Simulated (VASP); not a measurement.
# NiPtF6 (R-3) in VASP: single point with r2SCAN

Aim: the single point of NiPtF6 with r2SCAN.

Program: VASP 6.6.1. These are calculated values, not measurements. Logs are shortened: lines on timing, memory, paths and dates and some standing lists are left out, and cuts for length are marked.

## Step 1: The cell of the first run

Symmetry: R-3, No. 148, trigonal system. Conventional cell: a = 4.908 Å, b = 4.908 Å, c = 13.620 Å, α = 90.00°, β = 90.00°, γ = 120.00°. Ni (site symmetry -3) has 6 F at 1.95 Å within 2.6 Å. F (site symmetry 1) has 1 Pt at 1.89 Å and 1 Ni at 1.95 Å within 2.5 Å. Pt (site symmetry -3) has 6 F at 1.89 Å within 2.5 Å.

## Step 2: Single point, r2SCAN

POSCAR

```
NiPtF6
1.0
    2.4541999300      1.4169345700      4.5400209700
   -2.4541999300      1.4169345700      4.5400209700
    0.0000000000     -2.8338691400      4.5400209700
Ni F Pt
1 6 1
Direct
    0.5000000000      0.5000000000      0.5000000000
    0.2420000000      0.6270000000      0.8820000000
    0.8820000000      0.2420000000      0.6270000000
    0.6270000000      0.8820000000      0.2420000000
    0.7580000000      0.3730000000      0.1180000000
    0.1180000000      0.7580000000      0.3730000000
    0.3730000000      0.1180000000      0.7580000000
    0.0000000000      0.0000000000      0.0000000000
```

INCAR.step1

```
SYSTEM = NiPtF6
ALGO = Normal ; EDIFF = 1E-4
ENCUT = 520 ; GGA = PE
ISMEAR = -1 ; LASPH = .TRUE.
LCHARG = .FALSE. ; LREAL = .FALSE.
LWAVE = .TRUE. ; NBANDS = 41
NELM = 80 ; PREC = Accurate
SIGMA = 0.1
```

INCAR.step2

```
SYSTEM = NiPtF6
ALGO = Normal ; EDIFF = 1E-6
ENCUT = 520 ; ISIF = 2
ISMEAR = -1 ; ISTART = 1
LASPH = .TRUE. ; LCHARG = .TRUE.
LELF = .TRUE. ; LMIXTAU = .TRUE.
LREAL = .FALSE. ; LVHAR = .TRUE.
LWAVE = .FALSE. ; METAGGA = R2SCAN
NBANDS = 41 ; NELM = 80
PREC = Accurate ; SIGMA = 0.1
```

KPOINTS

```
k-points
0
G
  5 5 5
  0 0 0
```

Potentials or basis: VASP PAW PBE potentials, release 64 (Ni, F, Pt).

Started as:

```
$ cat potpaw_PBE.64/Ni/POTCAR potpaw_PBE.64/F/POTCAR potpaw_PBE.64/Pt/POTCAR > POTCAR
$ cp INCAR.step1 INCAR
$ mpirun -np 1 vasp_std > vasp.out
$ cp INCAR.step2 INCAR
$ mpirun -np 1 vasp_std > vasp.out
```

OUTCAR:

```text
SYSTEM = NiPtF6
   EDIFF = 1E-6
   ENCUT = 520
   ISIF = 2
   ISMEAR = -1
   ISTART = 1
   LASPH = .TRUE.
   LREAL = .FALSE.
   METAGGA = R2SCAN
   NELM = 80
   PREC = Accurate

 ion  position               nearest neighbor table
   1  0.500  0.500  0.500-   3 1.95   6 1.95   5 1.95   2 1.95   4 1.95   7 1.95
   2  0.242  0.627  0.882-   8 1.89   1 1.95
   3  0.882  0.242  0.627-   8 1.89   1 1.95
   4  0.627  0.882  0.242-   8 1.89   1 1.95
   5  0.758  0.373  0.118-   8 1.89   1 1.95
   6  0.118  0.758  0.373-   8 1.89   1 1.95
   7  0.373  0.118  0.758-   8 1.89   1 1.95
   8  0.000  0.000  0.000-   2 1.89   5 1.89   3 1.89   6 1.89   4 1.89   7 1.89

  LATTYP: Found a trigonal (rhomboedric) cell.
 ALAT       =     5.3518773603
 COS(alpha) =     0.5794300943

  Lattice vectors:

 A1 = (   2.4541999300,   1.4169345700,   4.5400209700)
 A2 = (  -2.4541999300,   1.4169345700,   4.5400209700)
 A3 = (   0.0000000000,  -2.8338691400,   4.5400209700)

Analysis of symmetry for initial positions (statically):
=====================================================================
 Subroutine PRICEL returns:
 Original cell was already a primitive cell.

 Routine SETGRP: Setting up the symmetry group for a
 trigonal (rhombohedral) supercell.

 Subroutine GETGRP returns: Found  6 space group operations
 (whereof  6 operations were pure point group operations)
 out of a pool of 12 trial point group operations.

The static configuration has the point symmetry S_6 .

Analysis of symmetry for dynamics (positions and initial velocities):
=====================================================================
 Subroutine PRICEL returns:
 Original cell was already a primitive cell.

 Routine SETGRP: Setting up the symmetry group for a
 trigonal (rhombohedral) supercell.

 Subroutine GETGRP returns: Found  6 space group operations
 (whereof  6 operations were pure point group operations)
 out of a pool of 12 trial point group operations.

The dynamic configuration has the point symmetry S_6 .

 Subroutine INISYM returns: Found  6 space group operations
 (whereof  6 operations are pure point group operations),
 and found     1 'primitive' translations

----------------------------------------------------------------------------------------

                                     Primitive cell

  volume of cell :      94.7259

  direct lattice vectors                    reciprocal lattice vectors
     2.454199930  1.416934570  4.540020970     0.203732383  0.117624815  0.073421100
    -2.454199930  1.416934570  4.540020970    -0.203732383  0.117624815  0.073421100
     0.000000000 -2.833869140  4.540020970     0.000000000 -0.235249630  0.073421100

  length of vectors
     5.351877360  5.351877360  5.351878615     0.246440944  0.246440944  0.246440756

  position of ions in fractional coordinates (direct lattice)
     0.500000000  0.500000000  0.500000000
     0.242000000  0.627000000  0.882000000
     0.882000000  0.242000000  0.627000000
     0.627000000  0.882000000  0.242000000
     0.758000000  0.373000000  0.118000000
     0.118000000  0.758000000  0.373000000
     0.373000000  0.118000000  0.758000000
     0.000000000  0.000000000  0.000000000

  ion indices of the primitive-cell ions
   primitive index   ion index
                 1           1
                 2           2
                 3           3
                 4           4
                 5           5
                 6           6
                 7           7
                 8           8

----------------------------------------------------------------------------------------

 KPOINTS: k-points

Automatic generation of k-mesh.
 Grid dimensions read from file:
 generate k-points for:    5    5    5

 Generating k-lattice:

  Cartesian coordinates                     Fractional coordinates (reciprocal lattice)
     0.040746477  0.023524963  0.014684220     0.200000000 -0.000000000  0.000000000
    -0.040746477  0.023524963  0.014684220    -0.000000000  0.200000000  0.000000000
     0.000000000 -0.047049926  0.014684220     0.000000000  0.000000000  0.200000000

  Length of vectors
     0.049288189  0.049288189  0.049288151

  Shift w.r.t. Gamma in fractional coordinates (k-lattice)
     0.000000000  0.000000000  0.000000000

 Subroutine IBZKPT returns following result:
 ===========================================

 Found     23 irreducible k-points:

 Following reciprocal coordinates:
            Coordinates               Weight
  0.000000  0.000000  0.000000      1.000000
  0.200000  0.000000  0.000000      6.000000
  0.400000  0.000000  0.000000      6.000000
  0.200000  0.200000  0.000000      6.000000
  0.400000  0.200000  0.000000      6.000000
 -0.400000 -0.000000 -0.200000      6.000000
[... 15 lines left out ...]
  0.400000  0.400000  0.400000      2.000000
 -0.400000  0.400000  0.400000      6.000000
   k-points           NKPTS =     23   k-points in BZ     NKDIM =     23   number of bands    NBANDS=     41
   number of dos      NEDOS =    301   number of ions     NIONS =      8
   total plane-waves  NPLWV =  64000
   dimension x,y,z NGX =    40 NGY =   40 NGZ =   40
   dimension x,y,z NGXF=    80 NGYF=   80 NGZF=   80
   ions per type =               1   6   1
   NGX,Y,Z   is equivalent  to a cutoff of  12.43, 12.43, 12.43 a.u.
   NGXF,Y,Z  is equivalent  to a cutoff of  24.85, 24.85, 24.85 a.u.
 SYSTEM =  NiPtF6
   PREC   = accura    normal or accurate (medium, high low for compatibility)
   ISTART =      1    job   : 0-new  1-cont  2-samecut
   ICHARG =      0    charge: 1-file 2-atom 10-const
   ISPIN  =      1    spin polarized calculation?
   LNONCOLLINEAR =      F non collinear calculations
   LSORBIT =      F    spin-orbit coupling
   LASPH  =      T    aspherical Exc in radial PAW
   ENCUT  =  520.0 eV  38.22 Ry    6.18 a.u.   9.95  9.95  9.95*2*pi/ulx,y,z
   NELM   =     80;   NELMIN=  2; NELMDL=  0     # of ELM steps
   EDIFF  = 0.1E-05   stopping-criterion for ELM
   LREAL  =      F    real-space projection
   EDIFFG = 0.1E-04   stopping-criterion for IOM
   NSW    =      0    number of steps for IOM
   IBRION =     -1    ionic relax: 0-MD 1-quasi-New 2-CG
   NFREE  =      0    steps in history (QN), initial steepest desc. (CG)
   ISIF   =      2    stress and relaxation
   ISYM   =      2    0-nonsym 1-usesym 2-fastsym
   POTIM  = 0.5000    time-step for ionic-motion
   TEBEG  =    0.0;   TEEND  =   0.0 temperature during run
   PSTRESS=    0.0 pullay stress
   NELECT =      62.0000    total number of electrons
   NUPDOWN=      -1.0000    fix difference up-down
   EMIN   =  10.00;   EMAX   =-10.00  energy-range for DOS
   EFERMI =   0.00;   METHOD = LEGACY
   ISMEAR =    -1;   SIGMA  =   0.10  broadening in eV -4-tet -1-fermi 0-gaus
   EFERMI_NEDOS =   21; number of points for ismear=-14 and -15
   IALGO  =     38    algorithm
   IMIX   =      4    mixing-type and parameters
     AMIX     =   0.40;   BMIX     =  1.00
     AMIX_MAG =   1.60;   BMIX_MAG =  1.00
  volume/ion in A,a.u.               =      11.84        79.91
  Fermi-wavevector in a.u.,A,eV,Ry     =   1.421398  2.686053 27.488844  2.020373
  Thomas-Fermi vector in A             =   2.542212
   LORBIT       =      0    0 simple, 1 ext, 2 COOP (PROOUT), +10 PAW based schemes
   METAGGA = R2SCAN    functional components
   LHFCALC =     F    Hartree Fock is set to
   AEXX    =    0.0000 exact exchange contribution
   IVDW    =     0    specifies the selected vdW correction
   LEPSILON=     F    determine dielectric tensor
   LRPA    =     F    only Hartree local field effects (RPA)
 non-spin polarized calculation
  energy-cutoff  :      520.00
  volume of cell :       94.73
 maximum number of plane-waves:      2569
   NGX = 19   NGY = 19   NGZ = 19

 number of electron      61.9999991 magnetization

 Free energy of the ion-electron system (eV)
  ---------------------------------------------------
  ext. energy  EPLUGINS =         0.00000000
  ---------------------------------------------------
  free energy    TOTEN  =       -94.28609769 eV

  energy without entropy =      -94.04771699  energy(sigma->0) =      -94.16690734

 E-fermi :   2.1263     XC(G=0): -10.7420

 val. band max:        2.1258746515   @ k =  -0.4000  -0.4000   0.2000
 cond. band min:       2.1294397584   @ k =   0.2000   0.2000   0.0000
 fundamental gap:      0.0035651069
 Fermi energy:         2.1262585934

 k-point     1 :       0.0000    0.0000    0.0000
  band No.  band energies     occupation
      1     -23.9273      2.00000
      2     -23.2352      2.00000
      3     -23.2352      2.00000
      4     -23.0182      2.00000
      5     -22.8948      2.00000
      6     -22.8948      2.00000
[... 33 lines left out ...]
     40      15.0746      0.00000
     41      15.2499      0.00000

 k-point     2 :       0.2000    0.0000    0.0000
  band No.  band energies     occupation
      1     -23.8432      2.00000
      2     -23.2539      2.00000
      3     -23.2402      2.00000
      4     -23.0213      2.00000
      5     -22.9596      2.00000
      6     -22.9004      2.00000
[... 33 lines left out ...]
     40      15.1353      0.00000
     41      15.4725      0.00000

 k-point     3 :       0.4000    0.0000    0.0000
  band No.  band energies     occupation
      1     -23.6461      2.00000
      2     -23.2795      2.00000
      3     -23.2485      2.00000
      4     -23.1957      2.00000
      5     -22.9634      2.00000
      6     -22.9076      2.00000
[... 831 lines left out ...]
      2     -23.2935      2.00000
      3     -23.2315      2.00000
      4     -23.2315      2.00000
      5     -22.8990      2.00000
      6     -22.8990      2.00000
[... 33 lines left out ...]
     40      15.4596      0.00000
     41      15.9632      0.00000

 k-point    23 :      -0.4000    0.4000    0.4000
  band No.  band energies     occupation
      1     -23.5998      2.00000
      2     -23.4013      2.00000
      3     -23.2360      2.00000
      4     -23.1424      2.00000
      5     -22.9517      2.00000
      6     -22.9125      2.00000
[... 33 lines left out ...]
     40      16.0242      0.00000
     41      16.1574      0.00000

------------------------ aborting loop because EDIFF is reached ----------------------------------------

  FORCE on cell =-STRESS in cart. coord.  units (eV):
  Direction    XX          YY          ZZ          XY          YZ          ZX
  --------------------------------------------------------------------------------------
  -------------------------------------------------------------------------------------
  Total        7.6605447      7.6605618      7.6689561      0.0000377      0.0000000     -0.0000000
  in kB      129.5690841    129.5693731    129.7113535      0.0006383      0.0000000     -0.0000000
  external PRESSURE =     129.6166036 kB  Pullay stress =       0.0000000 kB

 VOLUME and BASIS-vectors are now :
 -----------------------------------------------------------------------------
  energy-cutoff  :      520.00
  volume of cell :       94.73
      direct lattice vectors                 reciprocal lattice vectors
     2.454199930  1.416934570  4.540020970     0.203732383  0.117624815  0.073421100
    -2.454199930  1.416934570  4.540020970    -0.203732383  0.117624815  0.073421100
     0.000000000 -2.833869140  4.540020970     0.000000000 -0.235249630  0.073421100

 POSITION                                       TOTAL-FORCE (eV/Angst)
 -----------------------------------------------------------------------------------
      0.00000      0.00000      6.81003         0.000000     -0.000000      0.000000
     -0.94487     -1.26816      7.94958         1.651239      0.040205     -1.092987
      1.57069     -0.18420      7.94958        -0.860438      1.409914     -1.092987
     -0.62582      1.45236      7.94958        -0.790801     -1.450119     -1.092987
      0.94487      1.26816      5.67049        -1.651239     -0.040205      1.092987
     -1.57069      0.18420      5.67049         0.860438     -1.409914      1.092987
      0.62582     -1.45236      5.67049         0.790801      1.450119      1.092987
      0.00000      0.00000      0.00000         0.000000     -0.000000      0.000000
 -----------------------------------------------------------------------------------
    total drift:                                0.000000     -0.000000      0.000000

  FREE ENERGIE OF THE ION-ELECTRON SYSTEM (eV)
  ---------------------------------------------------
  free  energy   TOTEN  =       -94.2860976866 eV

  energy  without entropy=      -94.0477169942  energy(sigma->0) =      -94.16690734
```

It took 9 min on 1 thread of Intel Xeon Platinum 8175M at 2.50GHz (Skylake/Cascade Lake), shared host; peak memory 0.3 GiB.

Results:

```
Free energy            : -94.2861 eV
Pressure               : 13.0 GPa
Largest force          : 1.981 eV/Å
Band gap on the k mesh : zero (bands 31 and 32 overlap by 0.22 eV)
```

Forces on the atoms (eV/Å):
```
Ni   0.000  0.000  0.000
F    1.651  0.040 -1.093
F   -0.860  1.410 -1.093
F   -0.791 -1.450 -1.093
F   -1.651 -0.040  1.093
F    0.860 -1.410  1.093
F    0.791  1.450  1.093
Pt   0.000  0.000  0.000
```

Levels at points of the mesh, in eV from the Fermi level:
```
           k point  band 27  band 28  band 29  band 30  band 31  band 32  band 33  band 34  band 35  band 36
(0.00, 0.00, 0.00)    -2.37    -1.48    -1.48    -0.98    -0.12    -0.12     2.93     2.93     4.79    11.18
```

Caveat: the cell stands under pressure; the PAW data sets were made with another functional, which shifts forces and pressure a little; spin-orbit coupling is left out, which moves the levels of the heavy elements; the run has no spin polarisation; semilocal functionals often make such compounds metallic where correlation or magnetic order opens a gap, which also shifts bond lengths. Spin polarisation is off, so any magnetic state and its effect on volume and gap are missing.
